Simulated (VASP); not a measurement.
# LaIr2 (Fd-3m) in VASP: further runs, part 2 of 2

VASP 6.6.1.

## Step 4: Single point, r2SCAN

This run uses another cell than the first one, of 20.19 Å³/atom.

Contents of POSCAR:

```
LaIr2
1.0
    0.0000000000      3.9273129900      3.9273129900
    3.9273129900      0.0000000000      3.9273129900
    3.9273129900      3.9273129900      0.0000000000
La Ir
2 4
Direct
    0.0000000000      0.0000000000      0.0000000000
    0.2500000000      0.2500000000      0.2500000000
    0.6250000000      0.6250000000      0.6250000000
    0.1250000000      0.6250000000      0.6250000000
    0.6250000000      0.6250000000      0.1250000000
    0.6250000000      0.1250000000      0.6250000000
```

Contents of INCAR.step1:

```
PREC     = Accurate       # precision mode
ENCUT    = 520            # plane-wave cutoff, eV
ISMEAR   = -1             # smearing method
SIGMA    = 0.1            # smearing width, eV
LREAL    = False          # projectors in reciprocal space
LASPH    = True           # aspherical terms in the spheres
NELM     = 100            # most SCF steps
NBANDS   = 38             # bands
GGA      = PE             # functional
ALGO     = Normal         # electronic algorithm
EDIFF    = 1E-4           # SCF threshold, eV
LWAVE    = True           # write WAVECAR
LCHARG   = False          # write CHGCAR
```

Contents of INCAR.step2:

```
PREC     = Accurate       # precision mode
ENCUT    = 520            # plane-wave cutoff, eV
EDIFF    = 1E-6           # SCF threshold, eV
ISMEAR   = -1             # smearing method
SIGMA    = 0.1            # smearing width, eV
LREAL    = False          # projectors in reciprocal space
LASPH    = True           # aspherical terms in the spheres
NELM     = 100            # most SCF steps
ALGO     = Normal         # electronic algorithm
ISIF     = 2              # what is computed and relaxed
LWAVE    = False          # write WAVECAR
LCHARG   = False          # write CHGCAR
METAGGA  = R2SCAN         # meta-GGA
LMIXTAU  = True         
NBANDS   = 38             # bands
ISTART   = 1
```

Contents of KPOINTS:

```
regular mesh
0
Gamma
  8 8 8
```

Potentials or basis: VASP PAW PBE potentials, release 64 (La, Ir).

Command:

```
> cat potpaw_PBE.64/La/POTCAR potpaw_PBE.64/Ir/POTCAR > POTCAR
> cp INCAR.step1 INCAR
> mpirun -np 1 vasp_std > vasp.out
> cp INCAR.step2 INCAR
> mpirun -np 1 vasp_std > vasp.out
```

OUTCAR:

```text
PREC = Accurate
   ENCUT = 520
   EDIFF = 1E-6
   ISMEAR = -1
   LREAL = False
   LASPH = True
   NELM = 100
   ISIF = 2
   METAGGA = R2SCAN
   ISTART = 1

 ion  position               nearest neighbor table
   1  0.000  0.000  0.000-   3 3.26   3 3.26   4 3.26   5 3.26   6 3.26   5 3.26   3 3.26   4 3.26
                             6 3.26   6 3.26   5 3.26   4 3.26   2 3.40   2 3.40   2 3.40   2 3.40
   2  0.250  0.250  0.250-   4 3.26   5 3.26   6 3.26   3 3.26   3 3.26   6 3.26   3 3.26   4 3.26
                             5 3.26   4 3.26   5 3.26   6 3.26   1 3.40   1 3.40   1 3.40   1 3.40
   3  0.625  0.625  0.625-   4 2.78   5 2.78   6 2.78   5 2.78   6 2.78   4 2.78   1 3.26   2 3.26
                             1 3.26   2 3.26   1 3.26   2 3.26
   4  0.125  0.625  0.625-   3 2.78   5 2.78   6 2.78   3 2.78   5 2.78   6 2.78   1 3.26   2 3.26
                             2 3.26   1 3.26   2 3.26   1 3.26
   5  0.625  0.625  0.125-   3 2.78   3 2.78   4 2.78   6 2.78   6 2.78   4 2.78   1 3.26   2 3.26
                             1 3.26   2 3.26   1 3.26   2 3.26
   6  0.625  0.125  0.625-   3 2.78   5 2.78   3 2.78   4 2.78   5 2.78   4 2.78   1 3.26   2 3.26
                             1 3.26   2 3.26   1 3.26   2 3.26

  LATTYP: Found a face centered cubic cell.
 ALAT       =     7.8546259800

  Lattice vectors:

 A1 = (   0.0000000000,   3.9273129900,   3.9273129900)
 A2 = (   3.9273129900,   0.0000000000,   3.9273129900)
 A3 = (   3.9273129900,   3.9273129900,   0.0000000000)

Analysis of symmetry for initial positions (statically):
=====================================================================
 Subroutine PRICEL returns:
 Original cell was already a primitive cell.

 Routine SETGRP: Setting up the symmetry group for a
 face centered cubic supercell.

 Subroutine GETGRP returns: Found 48 space group operations
 (whereof 24 operations were pure point group operations)
 out of a pool of 48 trial point group operations.

The static configuration has the point symmetry T_d .
 The point group associated with its full space group is O_h .

Analysis of symmetry for dynamics (positions and initial velocities):
=====================================================================
 Subroutine PRICEL returns:
 Original cell was already a primitive cell.

[... 143 lines left out ...]
   AEXX    =    0.0000 exact exchange contribution
   IVDW    =     0    specifies the selected vdW correction
   LEPSILON=     F    determine dielectric tensor
   LRPA    =     F    only Hartree local field effects (RPA)
 non-spin polarized calculation
  energy-cutoff  :      520.00
  volume of cell :      121.15
 maximum number of plane-waves:      3287
 NGX is ok and might be reduce to    42
   NGX = 21   NGY = 21   NGZ = 21

 number of electron      58.0000004 magnetization

 Free energy of the ion-electron system (eV)
  ---------------------------------------------------
  ext. energy  EPLUGINS =         0.00000000
  ---------------------------------------------------
  free energy    TOTEN  =      -273.66881219 eV

  energy without entropy =     -273.55055486  energy(sigma->0) =     -273.60968353

 E-fermi :   9.0849     XC(G=0): -12.9509

 val. band max:        9.0659779669   @ k =   0.2500   0.2500   0.0000
 cond. band min:       9.1365127531   @ k =  -0.3750   0.3750   0.0000
 fundamental gap:      0.0705347861
 Fermi energy:         9.0848679379

 k-point     1 :       0.0000    0.0000    0.0000
  band No.  band energies     occupation
      1     -24.4996      2.00000
      2     -24.1035      2.00000
      3      -8.1831      2.00000
      4      -8.1831      2.00000
      5      -8.1831      2.00000
      6      -7.3511      2.00000
[... 973 lines left out ...]
     37      11.7965      0.00000
     38      11.9296      0.00000

 [... further k-points ...]

------------------------ aborting loop because EDIFF is reached ----------------------------------------

  FORCE on cell =-STRESS in cart. coord.  units (eV):
  Direction    XX          YY          ZZ          XY          YZ          ZX
  --------------------------------------------------------------------------------------
  -------------------------------------------------------------------------------------
  Total       -6.9439439     -6.9439439     -6.9439439      0.0000000      0.0000000      0.0000000
  in kB      -91.8333124    -91.8333124    -91.8333124      0.0000000      0.0000000      0.0000000
  external PRESSURE =     -91.8333124 kB  Pullay stress =       0.0000000 kB

 VOLUME and BASIS-vectors are now :
 -----------------------------------------------------------------------------
  energy-cutoff  :      520.00
  volume of cell :      121.15
      direct lattice vectors                 reciprocal lattice vectors
     0.000000000  3.927312990  3.927312990    -0.127313510  0.127313510  0.127313510
     3.927312990  0.000000000  3.927312990     0.127313510 -0.127313510  0.127313510
     3.927312990  3.927312990  0.000000000     0.127313510  0.127313510 -0.127313510

 POSITION                                       TOTAL-FORCE (eV/Angst)
 -----------------------------------------------------------------------------------
      0.00000      0.00000      0.00000         0.000000      0.000000      0.000000
      1.96366      1.96366      1.96366        -0.000000     -0.000000     -0.000000
      4.90914      4.90914      4.90914         0.000000      0.000000     -0.000000
      4.90914      2.94548      2.94548         0.000000      0.000000     -0.000000
      2.94548      2.94548      4.90914         0.000000      0.000000     -0.000000
      2.94548      4.90914      2.94548         0.000000      0.000000     -0.000000
 -----------------------------------------------------------------------------------
    total drift:                                0.000000      0.000000      0.000000

  FREE ENERGIE OF THE ION-ELECTRON SYSTEM (eV)
  ---------------------------------------------------
  free  energy   TOTEN  =      -273.6688121928 eV

  energy  without entropy=     -273.5505548638  energy(sigma->0) =     -273.60968353
```

It took 18 min on 1 thread of Oxide Virtual Turin-like, shared host; peak memory 0.33 GiB.

What came out:

```
Free energy            : -273.6688 eV
Pressure               : -9.2 GPa
Band gap on the k mesh : zero (bands 29 and 30 overlap by 1.13 eV)
```

Caveat: the cell stands under tension; the PAW data sets were made with another functional, which shifts forces and pressure a little; spin-orbit coupling is left out, which moves the levels of the heavy elements.

## Step 5: Overview

```csv
cell,gap on the mesh (eV),pressure (GPa)
"a = 5.483 Å, angles 60.0°, 6 atoms",none,-3.2
"a = 5.519 Å, angles 60.0°, 6 atoms",none,-6.3
"a = 5.554 Å, angles 60.0°, 6 atoms",none,-9.2
```

Alike in all rows: task single point; level r2SCAN; potentials or basis VASP PAW PBE potentials, release 64 (La, Ir); no spin polarisation; k mesh 8 × 8 × 8; cutoff (eV) 520; smearing fermi-dirac 0.1 eV.

Caveats: the cell stands under tension; the PAW data sets were made with another functional, which shifts forces and pressure a little; spin-orbit coupling is left out, which moves the levels of the heavy elements.

Absolute energies hang on the potentials; compare differences alone.

The gap in the log of VASP goes by the Fermi energy; the results here count the filled bands.